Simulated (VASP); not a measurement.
# InAs: accuracy against cost in the smearing and plane-wave cutoff, part 3 of 3

How sensitive are energy, pressure and forces of InAs to the smearing and plane-wave cutoff? The atoms are off their equilibrium sites, so that forces can be compared too. The series runs use LDA. The atoms of the start are displaced at random from the sites of a F-43m cell.

VASP 6.6.1; LDA; plane waves and PAW (In_d, As).

Still holding for the runs below: Spin-orbit coupling is off here; with elements this heavy it splits and shifts levels by tenths of an eV or more.

So far. Step 12 (Smearing: ISMEAR = -5): Against the first of the series the energy at zero width stays within 0.01 meV an atom and the pressure within 0.01 GPa, after 13 cycles in 18 s. Step 14 (Plane-wave cutoff: ENCUT = 140): The series starts at -0.6987 eV an atom and -209.13 GPa, after 12 cycles in 3.4 s.

The database entry behind the starting cell differs from later determinations by our own check (about 0.4 % short), so it need not match the best structure at ambient conditions.

### Step 15. Plane-wave cutoff: ENCUT = 180

File INCAR:

```
SYSTEM = InAs
PREC = Accurate
ENCUT = 180
EDIFF = 1E-06
NELM = 100
ISMEAR = -1
SIGMA = 0.05
LREAL = .FALSE.
ALGO = Normal
GGA = CA
NBANDS = 15
LORBIT = 11
LWAVE = .FALSE.
LCHARG = .FALSE.
KPAR = 2
ISIF = 2
```

File POSCAR:

```
InAs
1.0
    0.0000000000      3.0180000000      3.0180000000
    3.0180000000      0.0000000000      3.0180000000
    3.0180000000      3.0180000000      0.0000000000
In As
1 1
Direct
    0.0064250000     -0.0047280000     -0.0040950000
    0.2592530000      0.2470640000      0.2471870000
```

File KPOINTS:

```
Automatic mesh
0
Gamma
7 7 7
0 0 0
```

The projector-augmented-wave data sets are In_d and As (PBE family, release 64).

Started as:

```sh
$ mpirun -np 2 vasp_std
```

The program printed:

```text
[... set-up lines as in an earlier step ...]
 entering main loop
       N       E                     dE             d eps       ncg     rms          rms(c)
DAV:   1     0.649002248419E+02    0.64900E+02   -0.50130E+03  5564   0.525E+02
DAV:   2    -0.684958165988E+01   -0.71750E+02   -0.70337E+02  6245   0.180E+02
DAV:   3    -0.909187078763E+01   -0.22423E+01   -0.22397E+01  6056   0.360E+01
DAV:   4    -0.910936186175E+01   -0.17491E-01   -0.17490E-01  6820   0.338E+00
[...]
DAV:  10    -0.865871707626E+01    0.27250E-04   -0.76532E-05  6266   0.511E-02    0.675E-02
DAV:  11    -0.865872156542E+01   -0.44892E-05   -0.97647E-06  6095   0.405E-02    0.225E-02
DAV:  12    -0.865872133326E+01    0.23216E-06   -0.44992E-07  4575   0.463E-03
   1 F= -.86587213E+01 E0= -.86584103E+01  d E =-.622085E-03
```

Run time: 7.6 s. Hardware: 2 MPI ranks of Intel Xeon 6975P-C (Granite Rapids), shared host; peak memory 0.25 GiB; 13 s of CPU time.

From OUTCAR (step 15):

```text
  Total       -9.9675016     -9.9681165     -9.9684766     -0.1122816     -0.0730789     -0.0994096
  in kB     -290.4752896   -290.4932089   -290.5037049     -3.2721376     -2.1296829     -2.8970191
  external PRESSURE =    -290.4907344 kB  Pullay stress =       0.0000000 kB

 POSITION                                       TOTAL-FORCE (eV/Angst)
 -----------------------------------------------------------------------------------
      6.00937      3.02503      3.02312         0.069179      0.090842      0.103066
      1.49165      1.52844      1.52806        -0.069179     -0.090842     -0.103066
 -----------------------------------------------------------------------------------
    total drift:                                0.004595     -0.000944     -0.000635

  FREE ENERGIE OF THE ION-ELECTRON SYSTEM (eV)
  ---------------------------------------------------
  free  energy   TOTEN  =        -8.6587213333 eV

  energy  without entropy=       -8.6580992480  energy(sigma->0) =       -8.65841029

[... 1 part as in an earlier step ...]

[... 2 further parts left out ...]
[key lines of the parts left out:]
E-fermi :   4.3128
```

Against the run before the energy moves by -3630.54 meV an atom and the pressure by +180.08 GPa, after 12 cycles in 7.6 s.

### Step 16. Plane-wave cutoff: ENCUT = 220

Changes to INCAR since step 15:

```diff
@@ -2,3 +2,3 @@
 PREC = Accurate
-ENCUT = 180
+ENCUT = 220
 EDIFF = 1E-06
```

POSCAR is that of step 15.

KPOINTS is that of step 15.

Started as:

```sh
$ mpirun -np 2 vasp_std
```

The program printed:

```text
[... set-up lines as in an earlier step ...]
 entering main loop
       N       E                     dE             d eps       ncg     rms          rms(c)
DAV:   1     0.790784508386E+02    0.79078E+02   -0.53875E+03  5375   0.657E+02
DAV:   2    -0.567788006497E+01   -0.84756E+02   -0.82638E+02  6000   0.209E+02
DAV:   3    -0.936624045855E+01   -0.36884E+01   -0.36792E+01  6399   0.485E+01
DAV:   4    -0.941831543415E+01   -0.52075E-01   -0.52069E-01  6749   0.648E+00
[...]
DAV:  11    -0.904530464061E+01   -0.20500E-05   -0.25316E-05  6294   0.856E-02    0.508E-02
DAV:  12    -0.904530353656E+01    0.11040E-05   -0.27180E-06  6063   0.160E-02    0.820E-03
DAV:  13    -0.904530352600E+01    0.10563E-07   -0.40837E-07  3322   0.340E-03
   1 F= -.90453035E+01 E0= -.90449921E+01  d E =-.622929E-03
```

Run time: 8.4 s. Hardware: 2 MPI ranks; peak memory 0.29 GiB; 14 s of CPU time.

OUTCAR, selected parts (step 16):

```text
  Total       -0.9047118     -0.9060877     -0.9064864     -0.1108560     -0.0716851     -0.0980546
  in kB      -26.3653252    -26.4054216    -26.4170411     -3.2305922     -2.0890627     -2.8575294
  external PRESSURE =     -26.3959293 kB  Pullay stress =       0.0000000 kB

 POSITION                                       TOTAL-FORCE (eV/Angst)
 -----------------------------------------------------------------------------------
      6.00937      3.02503      3.02312         0.065316      0.091001      0.103016
      1.49165      1.52844      1.52806        -0.065316     -0.091001     -0.103016
 -----------------------------------------------------------------------------------
    total drift:                               -0.001792     -0.000197     -0.000164

  FREE ENERGIE OF THE ION-ELECTRON SYSTEM (eV)
  ---------------------------------------------------
  free  energy   TOTEN  =        -9.0453035260 eV

  energy  without entropy=       -9.0446805968  energy(sigma->0) =       -9.04499206

[... 1 part as in an earlier step ...]

[... 2 further parts left out ...]
[key lines of the parts left out:]
E-fermi :   4.3209
```

Against the run before the energy moves by -193.29 meV an atom and the pressure by +26.41 GPa, after 13 cycles in 8.4 s.

### Step 17. Plane-wave cutoff: ENCUT = 240

Changes to INCAR since step 16:

```diff
@@ -2,3 +2,3 @@
 PREC = Accurate
-ENCUT = 220
+ENCUT = 240
 EDIFF = 1E-06
```

POSCAR is that of step 16.

KPOINTS is that of step 16.

Started as:

```sh
$ mpirun -np 2 vasp_std
```

The program printed:

```text
[... set-up lines as in an earlier step ...]
 entering main loop
       N       E                     dE             d eps       ncg     rms          rms(c)
DAV:   1     0.845261612461E+02    0.84526E+02   -0.55668E+03  5274   0.709E+02
DAV:   2    -0.498776486764E+01   -0.89514E+02   -0.86923E+02  5832   0.219E+02
DAV:   3    -0.935681253085E+01   -0.43690E+01   -0.43576E+01  6476   0.539E+01
DAV:   4    -0.942851537766E+01   -0.71703E-01   -0.71693E-01  6563   0.783E+00
[...]
DAV:  11    -0.906102326093E+01   -0.20060E-05   -0.29827E-05  6485   0.985E-02    0.489E-02
DAV:  12    -0.906102187291E+01    0.13880E-05   -0.33541E-06  6224   0.200E-02    0.754E-03
DAV:  13    -0.906102188130E+01   -0.83903E-08   -0.50665E-07  3497   0.395E-03
   1 F= -.90610219E+01 E0= -.90607112E+01  d E =-.621405E-03
```

It took 9.2 s on 2 MPI ranks; peak memory 0.29 GiB.

OUTCAR, selected parts (step 17):

```text
  Total       -0.1364588     -0.1378323     -0.1382290     -0.1105294     -0.0714747     -0.0977658
  in kB       -3.9767156     -4.0167409     -4.0283036     -3.2210746     -2.0829319     -2.8491148
  external PRESSURE =      -4.0072534 kB  Pullay stress =       0.0000000 kB

 POSITION                                       TOTAL-FORCE (eV/Angst)
 -----------------------------------------------------------------------------------
      6.00937      3.02503      3.02312         0.065294      0.090974      0.102988
      1.49165      1.52844      1.52806        -0.065294     -0.090974     -0.102988
 -----------------------------------------------------------------------------------
    total drift:                               -0.001795     -0.000198     -0.000162

  FREE ENERGIE OF THE ION-ELECTRON SYSTEM (eV)
  ---------------------------------------------------
  free  energy   TOTEN  =        -9.0610218813 eV

  energy  without entropy=       -9.0604004759  energy(sigma->0) =       -9.06071118

[... 1 part as in an earlier step ...]

[... 2 further parts left out ...]
[key lines of the parts left out:]
E-fermi :   4.3217
```

Against the run before the energy moves by -7.86 meV an atom and the pressure by +2.24 GPa, after 13 cycles in 9.2 s.

### Step 18. Plane-wave cutoff: ENCUT = 280

Changes to INCAR since step 17:

```diff
@@ -2,3 +2,3 @@
 PREC = Accurate
-ENCUT = 240
+ENCUT = 280
 EDIFF = 1E-06
```

POSCAR is that of step 17.

KPOINTS is that of step 17.

Started as:

```sh
$ mpirun -np 2 vasp_std
```

The program printed:

```text
[... set-up lines as in an earlier step ...]
 entering main loop
       N       E                     dE             d eps       ncg     rms          rms(c)
DAV:   1     0.918839221858E+02    0.91884E+02   -0.59631E+03  5233   0.821E+02
DAV:   2    -0.402127048201E+01   -0.95905E+02   -0.92727E+02  5832   0.238E+02
DAV:   3    -0.931899062952E+01   -0.52977E+01   -0.52804E+01  6413   0.621E+01
DAV:   4    -0.942748934094E+01   -0.10850E+00   -0.10848E+00  6811   0.100E+01
[...]
DAV:  11    -0.906198484558E+01   -0.17694E-05   -0.31182E-05  6511   0.110E-01    0.539E-02
DAV:  12    -0.906198338872E+01    0.14569E-05   -0.35639E-06  6294   0.237E-02    0.789E-03
DAV:  13    -0.906198339160E+01   -0.28715E-08   -0.54311E-07  3539   0.422E-03
   1 F= -.90619834E+01 E0= -.90616726E+01  d E =-.621630E-03
```

It took 9.6 s on 2 MPI ranks; peak memory 0.31 GiB; 16 s of CPU time.

OUTCAR, selected parts (step 18):

```text
  Total       -0.0264673     -0.0278397     -0.0282391     -0.1103559     -0.0713591     -0.0976113
  in kB       -0.7713158     -0.8113100     -0.8229519     -3.2160174     -2.0795627     -2.8446115
  external PRESSURE =      -0.8018592 kB  Pullay stress =       0.0000000 kB

 POSITION                                       TOTAL-FORCE (eV/Angst)
 -----------------------------------------------------------------------------------
      6.00937      3.02503      3.02312         0.065213      0.090865      0.102866
      1.49165      1.52844      1.52806        -0.065213     -0.090865     -0.102866
 -----------------------------------------------------------------------------------
    total drift:                               -0.001795     -0.000199     -0.000162

  FREE ENERGIE OF THE ION-ELECTRON SYSTEM (eV)
  ---------------------------------------------------
  free  energy   TOTEN  =        -9.0619833916 eV

  energy  without entropy=       -9.0613617619  energy(sigma->0) =       -9.06167258

[... 1 part as in an earlier step ...]

[... 2 further parts left out ...]
[key lines of the parts left out:]
E-fermi :   4.3212
```

Against the run before the energy moves by -0.48 meV an atom and the pressure by +0.32 GPa, after 13 cycles in 9.6 s.

### Step 19. Plane-wave cutoff: ENCUT = 310

Changes to INCAR since step 18:

```diff
@@ -2,3 +2,3 @@
 PREC = Accurate
-ENCUT = 280
+ENCUT = 310
 EDIFF = 1E-06
```

POSCAR is that of step 18.

KPOINTS is that of step 18.

Started as:

```sh
$ mpirun -np 2 vasp_std
```

The program printed:

```text
[... set-up lines as in an earlier step ...]
 entering main loop
       N       E                     dE             d eps       ncg     rms          rms(c)
DAV:   1     0.947418007827E+02    0.94742E+02   -0.62675E+03  5212   0.885E+02
DAV:   2    -0.363146512588E+01   -0.98373E+02   -0.95097E+02  5685   0.246E+02
DAV:   3    -0.930517535353E+01   -0.56737E+01   -0.56543E+01  6651   0.653E+01
DAV:   4    -0.942893753997E+01   -0.12376E+00   -0.12374E+00  6580   0.108E+01
[...]
DAV:  11    -0.906272743522E+01   -0.15339E-05   -0.30499E-05  6560   0.113E-01    0.629E-02
DAV:  12    -0.906272605123E+01    0.13840E-05   -0.35487E-06  6149   0.246E-02    0.825E-03
DAV:  13    -0.906272604319E+01    0.80402E-08   -0.53815E-07  3726   0.426E-03
   1 F= -.90627260E+01 E0= -.90624150E+01  d E =-.622152E-03
```

It took 19 s on 2 MPI ranks; peak memory 0.35 GiB; 33 s of CPU time.

OUTCAR, selected parts (step 19):

```text
  Total       -0.0878127     -0.0889354     -0.0893626     -0.1101096     -0.0714316     -0.0974328
  in kB       -2.5590576     -2.5917759     -2.6042262     -3.2088393     -2.0816769     -2.8394103
  external PRESSURE =      -2.5850199 kB  Pullay stress =       0.0000000 kB

 POSITION                                       TOTAL-FORCE (eV/Angst)
 -----------------------------------------------------------------------------------
      6.00937      3.02503      3.02312         0.066665      0.090897      0.102879
      1.49165      1.52844      1.52806        -0.066665     -0.090897     -0.102879
 -----------------------------------------------------------------------------------
    total drift:                                0.000957      0.000061      0.000057

  FREE ENERGIE OF THE ION-ELECTRON SYSTEM (eV)
  ---------------------------------------------------
  free  energy   TOTEN  =        -9.0627260432 eV

  energy  without entropy=       -9.0621038909  energy(sigma->0) =       -9.06241497

[... 1 part as in an earlier step ...]

[... 2 further parts left out ...]
[key lines of the parts left out:]
E-fermi :   4.3204
```

Against the run before the energy moves by -0.37 meV an atom and the pressure by -0.18 GPa, after 13 cycles in 19 s.

### Step 20. Plane-wave cutoff: ENCUT = 380

Changes to INCAR since step 19:

```diff
@@ -2,3 +2,3 @@
 PREC = Accurate
-ENCUT = 310
+ENCUT = 380
 EDIFF = 1E-06
```

POSCAR is that of step 19.

KPOINTS is that of step 19.

Started as:

```sh
$ mpirun -np 2 vasp_std
```

The program printed:

```text
[... set-up lines as in an earlier step ...]
 entering main loop
       N       E                     dE             d eps       ncg     rms          rms(c)
DAV:   1     0.102365514432E+03    0.10237E+03   -0.70244E+03  5211   0.104E+03
DAV:   2    -0.268441760957E+01   -0.10505E+03   -0.10113E+03  5636   0.267E+02
DAV:   3    -0.927454872278E+01   -0.65901E+01   -0.65606E+01  6679   0.728E+01
DAV:   4    -0.942836454846E+01   -0.15382E+00   -0.15378E+00  6384   0.125E+01
[...]
DAV:  11    -0.906257170072E+01   -0.15783E-05   -0.27863E-05  6378   0.109E-01    0.763E-02
DAV:  12    -0.906257050671E+01    0.11940E-05   -0.35696E-06  5846   0.229E-02    0.860E-03
DAV:  13    -0.906257048128E+01    0.25431E-07   -0.47879E-07  3665   0.412E-03
   1 F= -.90625705E+01 E0= -.90622593E+01  d E =-.622405E-03
```

The job ended after 20 s (2 MPI ranks; peak memory 0.39 GiB; 34 s of CPU time).

OUTCAR, selected parts (step 20):

```text
  Total       -0.0156621     -0.0167820     -0.0172121     -0.1101227     -0.0714453     -0.0974495
  in kB       -0.4564294     -0.4890649     -0.5015997     -3.2092218     -2.0820773     -2.8398973
  external PRESSURE =      -0.4823646 kB  Pullay stress =       0.0000000 kB

 POSITION                                       TOTAL-FORCE (eV/Angst)
 -----------------------------------------------------------------------------------
      6.00937      3.02503      3.02312         0.066677      0.090916      0.102903
      1.49165      1.52844      1.52806        -0.066677     -0.090916     -0.102903
 -----------------------------------------------------------------------------------
    total drift:                                0.000954      0.000060      0.000060

  FREE ENERGIE OF THE ION-ELECTRON SYSTEM (eV)
  ---------------------------------------------------
  free  energy   TOTEN  =        -9.0625704813 eV

  energy  without entropy=       -9.0619480764  energy(sigma->0) =       -9.06225928

[... 1 part as in an earlier step ...]

[... 2 further parts left out ...]
[key lines of the parts left out:]
E-fermi :   4.3199
```

Against the run before the energy moves by +0.08 meV an atom and the pressure by +0.21 GPa, after 13 cycles in 20 s.

### Step 21. Plane-wave cutoff: ENCUT = 480

Changes to INCAR since step 20:

```diff
@@ -2,3 +2,3 @@
 PREC = Accurate
-ENCUT = 380
+ENCUT = 480
 EDIFF = 1E-06
```

POSCAR is that of step 20.

KPOINTS is that of step 20.

Started as:

```sh
$ mpirun -np 2 vasp_std
```

The program printed:

```text
[... set-up lines as in an earlier step ...]
 entering main loop
       N       E                     dE             d eps       ncg     rms          rms(c)
DAV:   1     0.109430985517E+03    0.10943E+03   -0.80030E+03  5195   0.122E+03
DAV:   2    -0.189534701096E+01   -0.11133E+03   -0.10720E+03  5524   0.293E+02
DAV:   3    -0.924656320748E+01   -0.73512E+01   -0.73129E+01  6735   0.777E+01
DAV:   4    -0.942810687261E+01   -0.18154E+00   -0.18149E+00  6201   0.136E+01
[...]
DAV:  11    -0.906348113720E+01   -0.16094E-05   -0.27646E-05  6364   0.109E-01    0.791E-02
DAV:  12    -0.906347997500E+01    0.11622E-05   -0.35970E-06  5909   0.222E-02    0.851E-03
DAV:  13    -0.906347994656E+01    0.28436E-07   -0.46498E-07  3763   0.415E-03
   1 F= -.90634799E+01 E0= -.90631687E+01  d E =-.622424E-03
```

Run time: 26 s. Hardware: 2 MPI ranks; peak memory 0.48 GiB.

From OUTCAR (step 21):

```text
  Total        0.0086470      0.0083276      0.0079733     -0.1099021     -0.0713671     -0.0972794
  in kB        0.2519935      0.2426850      0.2323599     -3.2027930     -2.0797958     -2.8349396
  external PRESSURE =       0.2423461 kB  Pullay stress =       0.0000000 kB

 POSITION                                       TOTAL-FORCE (eV/Angst)
 -----------------------------------------------------------------------------------
      6.00937      3.02503      3.02312         0.066118      0.090827      0.102812
      1.49165      1.52844      1.52806        -0.066118     -0.090827     -0.102812
 -----------------------------------------------------------------------------------
    total drift:                               -0.000150     -0.000017     -0.000014

  FREE ENERGIE OF THE ION-ELECTRON SYSTEM (eV)
  ---------------------------------------------------
  free  energy   TOTEN  =        -9.0634799466 eV

  energy  without entropy=       -9.0628575222  energy(sigma->0) =       -9.06316873

[... 1 part as in an earlier step ...]

[... 2 further parts left out ...]
[key lines of the parts left out:]
E-fermi :   4.3197
```

Against the run before the energy moves by -0.45 meV an atom and the pressure by +0.07 GPa, after 13 cycles in 26 s.

### Step 22. The plane-wave cutoff series as a table

This step: convergence of LDA results with the cutoff; plane waves and PAW (VASP 6.6.1).

Derived from the runs above.

Differences are taken from the run with ENCUT = 480. Results of the series, by row:

```tsv
setting	status	energy less the reference (meV/atom)	pressure (GPa)	largest force difference (meV/Å)	gap (eV)	SCF cycles	wall time (s)
ENCUT = 140	converged	3833	-209.1	6.709	0.0657	12	3.4
ENCUT = 180	converged	202.4	-29.05	3.061	0.0648	12	7.6
ENCUT = 220	converged	9.088	-2.64	0.802	0.0647	13	8.4
ENCUT = 240	converged	1.229	-0.4007	0.824	0.0648	13	9.2
ENCUT = 280	converged	0.7481	-0.08019	0.905	0.0647	13	9.6
ENCUT = 310	converged	0.3769	-0.2585	0.547	0.0647	13	19
ENCUT = 380	converged	0.4547	-0.04824	0.559	0.0647	13	19.8
ENCUT = 480	converged	0	0.02423	0	0.0647	13	26
```

### Step 23. Summary of results

```json
{"spread of the pressure over the smearing": "0.896 GPa", "spread of the energy over the smearing": "36.9 meV/atom", "plane-wave cutoff from which the energy stays within 10 meV/atom of the reference": "ENCUT = 220", "plane-wave cutoff from which the energy stays within 1 meV/atom of the reference": "ENCUT = 280", "plane-wave cutoff from which the pressure stays within 0.2 GPa of the reference": "ENCUT = 380", "spread of the pressure over the plane-wave cutoff": "209 GPa", "spread of the energy over the plane-wave cutoff": "3833 meV/atom"}
```

**Reading.** The usual rule keeps the entropy term T·S under 1 meV an atom, which holds up to a width of 0.05 eV for Fermi-Dirac and 0.2 eV for first-order Methfessel-Paxton. Farthest in energy from the narrowest smearing lies ISMEAR = -1, SIGMA = 0.5 (+36.8 meV an atom, +0.86 GPa, 1.1 meV/Å in forces). Methfessel-Paxton smearing is made for metals and can give negative occupations at band edges. From ENCUT = 280 on, the energy stays within 1 meV an atom of the reference, at 37 % of its time. The pressure holds within 0.2 GPa from ENCUT = 380 on. These cutoffs are 0.6 to 2 times the default of the data sets, about 240 eV; at the default the run is off by +1.2 meV an atom, -0.42 GPa, 0.8 meV/Å in forces, and at 1.3 times by +0.4 meV an atom, -0.28 GPa, 0.5 meV/Å in forces. Energy differences between like cells converge faster than these totals. Differences are taken from the run with ENCUT = 480, which is itself not the exact limit. The runs at ENCUT = 140; ENCUT = 180; ENCUT = 220 are over 30 meV an atom or 2 GPa off and describe the material poorly.

[Lines on the potential files, build, host, timing and source positions are cut from VASP's logs without a mark.]

[Logs are printed without paths, hosts, clocks, repeated set-up lines and the standing remarks that a program may print on its own settings, such as how far it seeks lower states.]

[Hosts, paths, dates, database ids (printed as entryN), source tags and the programs' standing remarks are cut or masked in the printed files.]

[A measured line is paired with the nearest computed mode of its activity, which favours agreement.]

[In band tables of VASP the shares of atoms and orbitals are scaled to a sum of 1 inside the atoms' spheres.]
